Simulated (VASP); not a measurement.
# Rh4C in VASP: relaxation of the atoms with PBEsol

Aim: the relaxation of the atoms of Rh4C with PBEsol.

Program: VASP 6.6.1. These are calculated values, not measurements. Logs are shortened: lines on timing, memory, paths and dates and some standing lists are left out, and cuts for length are marked.

## (1) The cell of the first run

The cell holds a slab with vacuum, 5 atoms: a = 2.673 Å, b = 2.673 Å, c = 25.547 Å, α = 90.00°, β = 90.00°, γ = 120.00°.

## (2) Relaxation of the atoms, PBEsol

Input file INCAR:

```
PREC     = Accurate       # precision mode
ENCUT    = 520            # plane-wave cutoff, eV
EDIFF    = 1E-6           # SCF threshold, eV
ISMEAR   = 0              # smearing method
SIGMA    = 0.1            # smearing width, eV
LREAL    = F              # projectors in reciprocal space
LASPH    = T              # aspherical terms in the spheres
NELM     = 100            # most SCF steps
ALGO     = Normal         # electronic algorithm
ISIF     = 2              # what is computed and relaxed
LWAVE    = F              # write WAVECAR
LCHARG   = F              # write CHGCAR
LDIPOL   = T            
IDIPOL   = 3            
DIPOL    = 0.5 0.5 0.499
GGA      = PS             # functional
IBRION   = 2              # ionic algorithm
NSW      = 90             # ionic steps
EDIFFG   = -0.03          # ionic threshold
KPAR     = 2
```

Input file KPOINTS:

```
Automatic mesh
0
Gamma
  12 12 1
```

Input file POSCAR:

```
Rh4C
1.0
    2.6728587956      0.0000000000      0.0000000000
   -1.3364293978      2.3147636177      0.0000000000
    0.0000000000      0.0000000000     25.5471402037
Rh C
4 1
Selective dynamics
Direct
    0.6666666667      0.3333333333      0.3327182586  F F F
    0.3333333333      0.6666666667      0.4181438698  F F F
    0.0000000000      0.0000000000      0.5019294570  T T T
    0.6666666667      0.3333333333      0.5860192841  T T T
    0.1666666667     -0.1666666667      0.6541286688  T T T
```

Potentials or basis: VASP PAW PBE potentials, release 64 (Rh_pv, C).

On the command line:

```
> cat potpaw_PBE.64/Rh_pv/POTCAR potpaw_PBE.64/C/POTCAR > POTCAR
> mpirun -np 2 vasp_std > vasp.out
```

OUTCAR:

```text
PREC = Accurate
   ENCUT = 520
   EDIFF = 1E-6
   ISMEAR = 0
   LREAL = F
   LASPH = T
   NELM = 100
   ISIF = 2
   GGA = PS
   IBRION = 2
   NSW = 90
   EDIFFG = -0.03

 ion  position               nearest neighbor table
   1  0.667  0.333  0.333-   2 2.67   2 2.67   2 2.67
   2  0.333  0.667  0.418-   3 2.64   3 2.64   3 2.64   1 2.67   1 2.67   1 2.67
   3  0.000  0.000  0.502-   2 2.64   2 2.64   2 2.64   4 2.65   4 2.65   4 2.65
   4  0.667  0.333  0.586-   5 2.19   5 2.19   3 2.65   3 2.65   3 2.65
   5  0.167  0.833  0.654-   4 2.19   4 2.19

  LATTYP: Found a hexagonal cell.
 ALAT       =     2.6728587956
 C/A-ratio  =     9.5579834766

  Lattice vectors:

 A1 = (   2.6728587956,   0.0000000000,   0.0000000000)
 A2 = (  -1.3364293978,   2.3147636177,   0.0000000000)
 A3 = (   0.0000000000,   0.0000000000,  25.5471402037)

Analysis of symmetry for initial positions (statically):
=====================================================================
 Subroutine PRICEL returns:
 Original cell was already a primitive cell.

 Routine SETGRP: Setting up the symmetry group for a
 hexagonal supercell.

 Subroutine GETGRP returns: Found  2 space group operations
 (whereof  2 operations were pure point group operations)
 out of a pool of 24 trial point group operations.

The static configuration has the point symmetry C_1h.

Analysis of symmetry for dynamics (positions and initial velocities):
=====================================================================
 Subroutine PRICEL returns:
 Original cell was already a primitive cell.

 Routine SETGRP: Setting up the symmetry group for a
 hexagonal supercell.

 Subroutine GETGRP returns: Found  2 space group operations
 (whereof  2 operations were pure point group operations)
 out of a pool of 24 trial point group operations.

The dynamic configuration has the point symmetry C_1h.

Analysis of constrained symmetry for selective dynamics:
=====================================================================
 Subroutine PRICEL returns:
 Original cell was already a primitive cell.

 Routine SETGRP: Setting up the symmetry group for a
 hexagonal supercell.

 Subroutine GETGRP returns: Found  2 space group operations
 (whereof  2 operations were pure point group operations)
 out of a pool of 24 trial point group operations.

The constrained configuration has the point symmetry C_1h.

 Subroutine INISYM returns: Found  2 space group operations
 (whereof  2 operations are pure point group operations),
 and found     1 'primitive' translations

----------------------------------------------------------------------------------------

                                     Primitive cell

  volume of cell :     158.0611

  direct lattice vectors                    reciprocal lattice vectors
     2.672858796  0.000000000  0.000000000     0.374131249  0.216004777  0.000000000
    -1.336429398  2.314763618  0.000000000     0.000000000  0.432009555  0.000000000
     0.000000000  0.000000000 25.547140204     0.000000000  0.000000000  0.039143325

  length of vectors
     2.672858796  2.672858796 25.547140204     0.432009555  0.432009555  0.039143325

  position of ions in fractional coordinates (direct lattice)
     0.666666667  0.333333333  0.332718259
     0.333333333  0.666666667  0.418143870
     0.000000000  0.000000000  0.501929457
     0.666666667  0.333333333  0.586019284
     0.166666667  0.833333333  0.654128669

  ion indices of the primitive-cell ions
   primitive index   ion index
                 1           1
                 2           2
                 3           3
                 4           4
                 5           5

----------------------------------------------------------------------------------------

 KPOINTS: Automatic mesh

Automatic generation of k-mesh.
 Grid dimensions read from file:
 generate k-points for:   12   12    1

 Generating k-lattice:

  Cartesian coordinates                     Fractional coordinates (reciprocal lattice)
     0.031177604  0.018000398  0.000000000     0.083333333  0.000000000  0.000000000
     0.000000000  0.036000796  0.000000000     0.000000000  0.083333333  0.000000000
     0.000000000  0.000000000  0.039143325     0.000000000  0.000000000  1.000000000

  Length of vectors
     0.036000796  0.036000796  0.039143325

  Shift w.r.t. Gamma in fractional coordinates (k-lattice)
     0.000000000  0.000000000  0.000000000

 Subroutine IBZKPT returns following result:
 ===========================================

 Found     43 irreducible k-points:

 Following reciprocal coordinates:
            Coordinates               Weight
  0.000000  0.000000  0.000000      1.000000
  0.083333  0.000000  0.000000      4.000000
 -0.083333  0.083333  0.000000      2.000000
  0.166667 -0.000000  0.000000      4.000000
 -0.166667  0.166667  0.000000      2.000000
  0.250000 -0.000000  0.000000      4.000000
[... 16 lines left out ...]
 -0.083333  0.416667  0.000000      4.000000
 -0.416667  0.333333  0.000000      4.000000
 [... further k-points ...]
   k-points           NKPTS =     43   k-points in BZ     NKDIM =     43   number of bands    NBANDS=     38
   number of dos      NEDOS =    301   number of ions     NIONS =      5
   total plane-waves  NPLWV =  76800
   dimension x,y,z NGX =    20 NGY =   20 NGZ =  192
   dimension x,y,z NGXF=    40 NGYF=   40 NGZF=  384
   ions per type =               4   1
   NGX,Y,Z   is equivalent  to a cutoff of  12.44, 12.44, 12.49 a.u.
   NGXF,Y,Z  is equivalent  to a cutoff of  24.88, 24.88, 24.99 a.u.
 SYSTEM =  unknown system
   PREC   = accura    normal or accurate (medium, high low for compatibility)
   ISTART =      0    job   : 0-new  1-cont  2-samecut
   ICHARG =      2    charge: 1-file 2-atom 10-const
   ISPIN  =      1    spin polarized calculation?
   LNONCOLLINEAR =      F non collinear calculations
   LSORBIT =      F    spin-orbit coupling
   LASPH  =      T    aspherical Exc in radial PAW
   ENCUT  =  520.0 eV  38.22 Ry    6.18 a.u.   4.97  4.97 47.50*2*pi/ulx,y,z
   NELM   =    100;   NELMIN=  2; NELMDL= -5     # of ELM steps
   EDIFF  = 0.1E-05   stopping-criterion for ELM
   LREAL  =      F    real-space projection
   EDIFFG = -.3E-01   stopping-criterion for IOM
   NSW    =     90    number of steps for IOM
   IBRION =      2    ionic relax: 0-MD 1-quasi-New 2-CG
   NFREE  =      1    steps in history (QN), initial steepest desc. (CG)
   ISIF   =      2    stress and relaxation
   ISYM   =      2    0-nonsym 1-usesym 2-fastsym
   POTIM  = 0.5000    time-step for ionic-motion
   TEBEG  =    0.0;   TEEND  =   0.0 temperature during run
   PSTRESS=    0.0 pullay stress
   NELECT =      64.0000    total number of electrons
   NUPDOWN=      -1.0000    fix difference up-down
   EMIN   =  10.00;   EMAX   =-10.00  energy-range for DOS
   EFERMI =   0.00;   METHOD = LEGACY
   ISMEAR =     0;   SIGMA  =   0.10  broadening in eV -4-tet -1-fermi 0-gaus
   EFERMI_NEDOS =   21; number of points for ismear=-14 and -15
   IALGO  =     38    algorithm
   IMIX   =      4    mixing-type and parameters
     AMIX     =   0.40;   BMIX     =  1.00
     AMIX_MAG =   1.60;   BMIX_MAG =  1.00
  volume/ion in A,a.u.               =      31.61       213.33
  Fermi-wavevector in a.u.,A,eV,Ry     =   1.211137  2.288717 19.957735  1.466852
  Thomas-Fermi vector in A             =   2.346662
   LORBIT       =      0    0 simple, 1 ext, 2 COOP (PROOUT), +10 PAW based schemes
   GGA     = PS    functional components
   LHFCALC =     F    Hartree Fock is set to
   AEXX    =    0.0000 exact exchange contribution
   IVDW    =     0    specifies the selected vdW correction
   LEPSILON=     F    determine dielectric tensor
   LRPA    =     F    only Hartree local field effects (RPA)
 conjugate gradient relaxation of ions
 non-spin polarized calculation
 Gauss-broadening in eV      SIGMA  =   0.10
  energy-cutoff  :      520.00
  volume of cell :      158.06
 maximum number of plane-waves:      4335
   NGX =  9   NGY =  9   NGZ = 95

--------------------------------------- Ionic step        1  -------------------------------------------

 number of electron      64.0000000 magnetization

 Free energy of the ion-electron system (eV)
  ---------------------------------------------------
  ext. energy  EPLUGINS =         0.00000000
  ---------------------------------------------------
  free energy    TOTEN  =       -36.89123991 eV

  energy without entropy =      -36.86139420  energy(sigma->0) =      -36.87631706

------------------------ aborting loop because EDIFF is reached ----------------------------------------

  FORCE on cell =-STRESS in cart. coord.  units (eV):
  Direction    XX          YY          ZZ          XY          YZ          ZX
  --------------------------------------------------------------------------------------
  -------------------------------------------------------------------------------------
  Total       -1.7861080     -2.5365903     -2.8975982     -0.6499368     -0.1725306      0.2988319
  in kB      -18.1047835    -25.7120058    -29.3713417     -6.5880478     -1.7488469      3.0290928
  external PRESSURE =     -24.3960437 kB  Pullay stress =       0.0000000 kB
[... 98 lines left out ...]
  FREE ENERGIE OF THE ION-ELECTRON SYSTEM (eV)
  ---------------------------------------------------
  free  energy   TOTEN  =       -37.6018008987 eV

  energy  without entropy=      -37.5714406681  energy(sigma->0) =      -37.58662078

 dipolmoment           0.000000      0.000000     -0.008302 electrons x Angstroem

[... ionic steps 4 to 50 ...]

--------------------------------------- Ionic step       51  -------------------------------------------

 number of electron      64.0000006 magnetization

------------------------ aborting loop because EDIFF is reached ----------------------------------------
[... 73 lines left out ...]
--------------------------------------- Ionic step       53  -------------------------------------------

 number of electron      64.0000009 magnetization

 dipolmoment           0.000000      0.000000      0.023842 electrons x Angstroem

 Free energy of the ion-electron system (eV)
  ---------------------------------------------------
  ext. energy  EPLUGINS =         0.00000000
  ---------------------------------------------------
  free energy    TOTEN  =       -38.20163403 eV

  energy without entropy =      -38.17390669  energy(sigma->0) =      -38.18777036

 E-fermi :   1.1256     XC(G=0):  -6.0704

 val. band max:        1.0597906961   @ k =  -0.1667   0.3333   0.0000
 cond. band min:       1.1270946140   @ k =   0.3333   0.0833   0.0000
 fundamental gap:      0.0673039179
 Fermi energy:         1.1255908199

 k-point     1 :       0.0000    0.0000    0.0000
  band No.  band energies     occupation
      1     -46.5753      2.00000
      2     -46.2239      2.00000
      3     -46.2231      2.00000
      4     -45.9881      2.00000
      5     -45.4338      2.00000
      6     -45.4326      2.00000
[... 973 lines left out ...]
     37       3.8062      0.00000
     38       5.1375      0.00000

 [... further k-points ...]

------------------------ aborting loop because EDIFF is reached ----------------------------------------

 vacuum level on the upper side and lower side of the slab       (xc-potential included)         0.269        -0.419

  FORCE on cell =-STRESS in cart. coord.  units (eV):
  Direction    XX          YY          ZZ          XY          YZ          ZX
  --------------------------------------------------------------------------------------
  -------------------------------------------------------------------------------------
  Total        3.9605370      3.9636633     -0.8782063      0.0027075      0.0445558     -0.0771730
  in kB       40.1457612     40.1774509     -8.9018886      0.0274441      0.4516379     -0.7822599
  external PRESSURE =      23.8071078 kB  Pullay stress =       0.0000000 kB
[... 20 lines left out ...]
  FREE ENERGIE OF THE ION-ELECTRON SYSTEM (eV)
  ---------------------------------------------------
  free  energy   TOTEN  =       -38.2016340298 eV

  energy  without entropy=      -38.1739066901  energy(sigma->0) =      -38.18777036

 reached required accuracy - stopping structural energy minimisation

 vacuum level on the upper side and lower side of the slab         6.895         6.190
```

It took 75 min on 2 MPI ranks of Intel Xeon Platinum 8488C (Sapphire Rapids), shared host; peak memory 0.4 GiB.

What came out:

- Free energy: -38.2016 eV
- Energy gained by relaxing: 262.1 meV/atom
- Ionic steps: 53
- Band gap on the k mesh: zero (bands 32 and 33 overlap by 1.60 eV)

Step by step:
| step | energy change (eV) | largest force on free atoms (eV/Å) | pressure (GPa) |
| --- | --- | --- | --- |
| 1 | 0.0000 | 3.3661 | -2.44 |
| 3 | -0.7106 | 0.6019 | 1.04 |
| 5 | -0.7289 | 0.3214 | 1.37 |
| 7 | -0.7471 | 0.4596 | 1.19 |
| 9 | -0.7767 | 1.1714 | 0.26 |
| 11 | -0.7932 | 1.4314 | 0.04 |
| 13 | -0.8292 | 1.8736 | -0.24 |
| 15 | -0.9942 | 2.4423 | -0.20 |
| 17 | -1.2153 | 0.7235 | 1.91 |
| 19 | -1.2162 | 0.7043 | 1.75 |
| 21 | -1.2464 | 0.2360 | 1.68 |
| 23 | -1.2493 | 0.2023 | 1.80 |
| 25 | -1.2516 | 0.2286 | 2.15 |
| 27 | -1.2596 | 0.2202 | 2.05 |
| 29 | -1.2613 | 0.2820 | 2.00 |
| 31 | -1.2707 | 0.1597 | 2.07 |
| 33 | -1.2726 | 0.2092 | 2.12 |
| 35 | -1.2797 | 0.3052 | 2.86 |
| 37 | -1.2878 | 0.2741 | 2.92 |
| 39 | -1.3012 | 0.1815 | 3.28 |
| 41 | -1.3036 | 0.1040 | 2.93 |
| 43 | -1.3053 | 0.1208 | 2.75 |
| 45 | -1.3076 | 0.0991 | 2.53 |
| 47 | -1.3085 | 0.0498 | 2.44 |
| 49 | -1.3093 | 0.0403 | 2.26 |
| 51 | -1.3095 | 0.0393 | 2.35 |
| 53 | -1.3104 | 0.0217 | 2.38 |

Final structure:
```
Rh C
1.0
     2.67286    0.00000    0.00000
    -1.33643    2.31476    0.00000
     0.00000    0.00000   25.54714
Rh C
4 1
Direct
  0.66667 0.33333 0.33272
  0.33333 0.66667 0.41814
  0.00093 0.99907 0.50126
  0.67273 0.32727 0.59322
  0.00633 0.99367 0.63914
```

Levels at points of the mesh, in eV from the Fermi level:
```tsv
k point	band 29	band 30	band 31	band 32	band 33	band 34
(0.00, 0.00, 0.00)	-2.29	-1.90	-1.07	-1.07	-0.45	-0.45
(0.50, 0.00, 0.00)	-0.44	0.19	0.58	0.62	0.79	0.86
(0.50, 0.50, 0.00)	-0.44	0.19	0.58	0.64	0.78	0.86
```

Caveat: the PAW data sets were made with another functional, which shifts forces and pressure a little.

The gap in the log of VASP goes by the Fermi energy; the results here count the filled bands.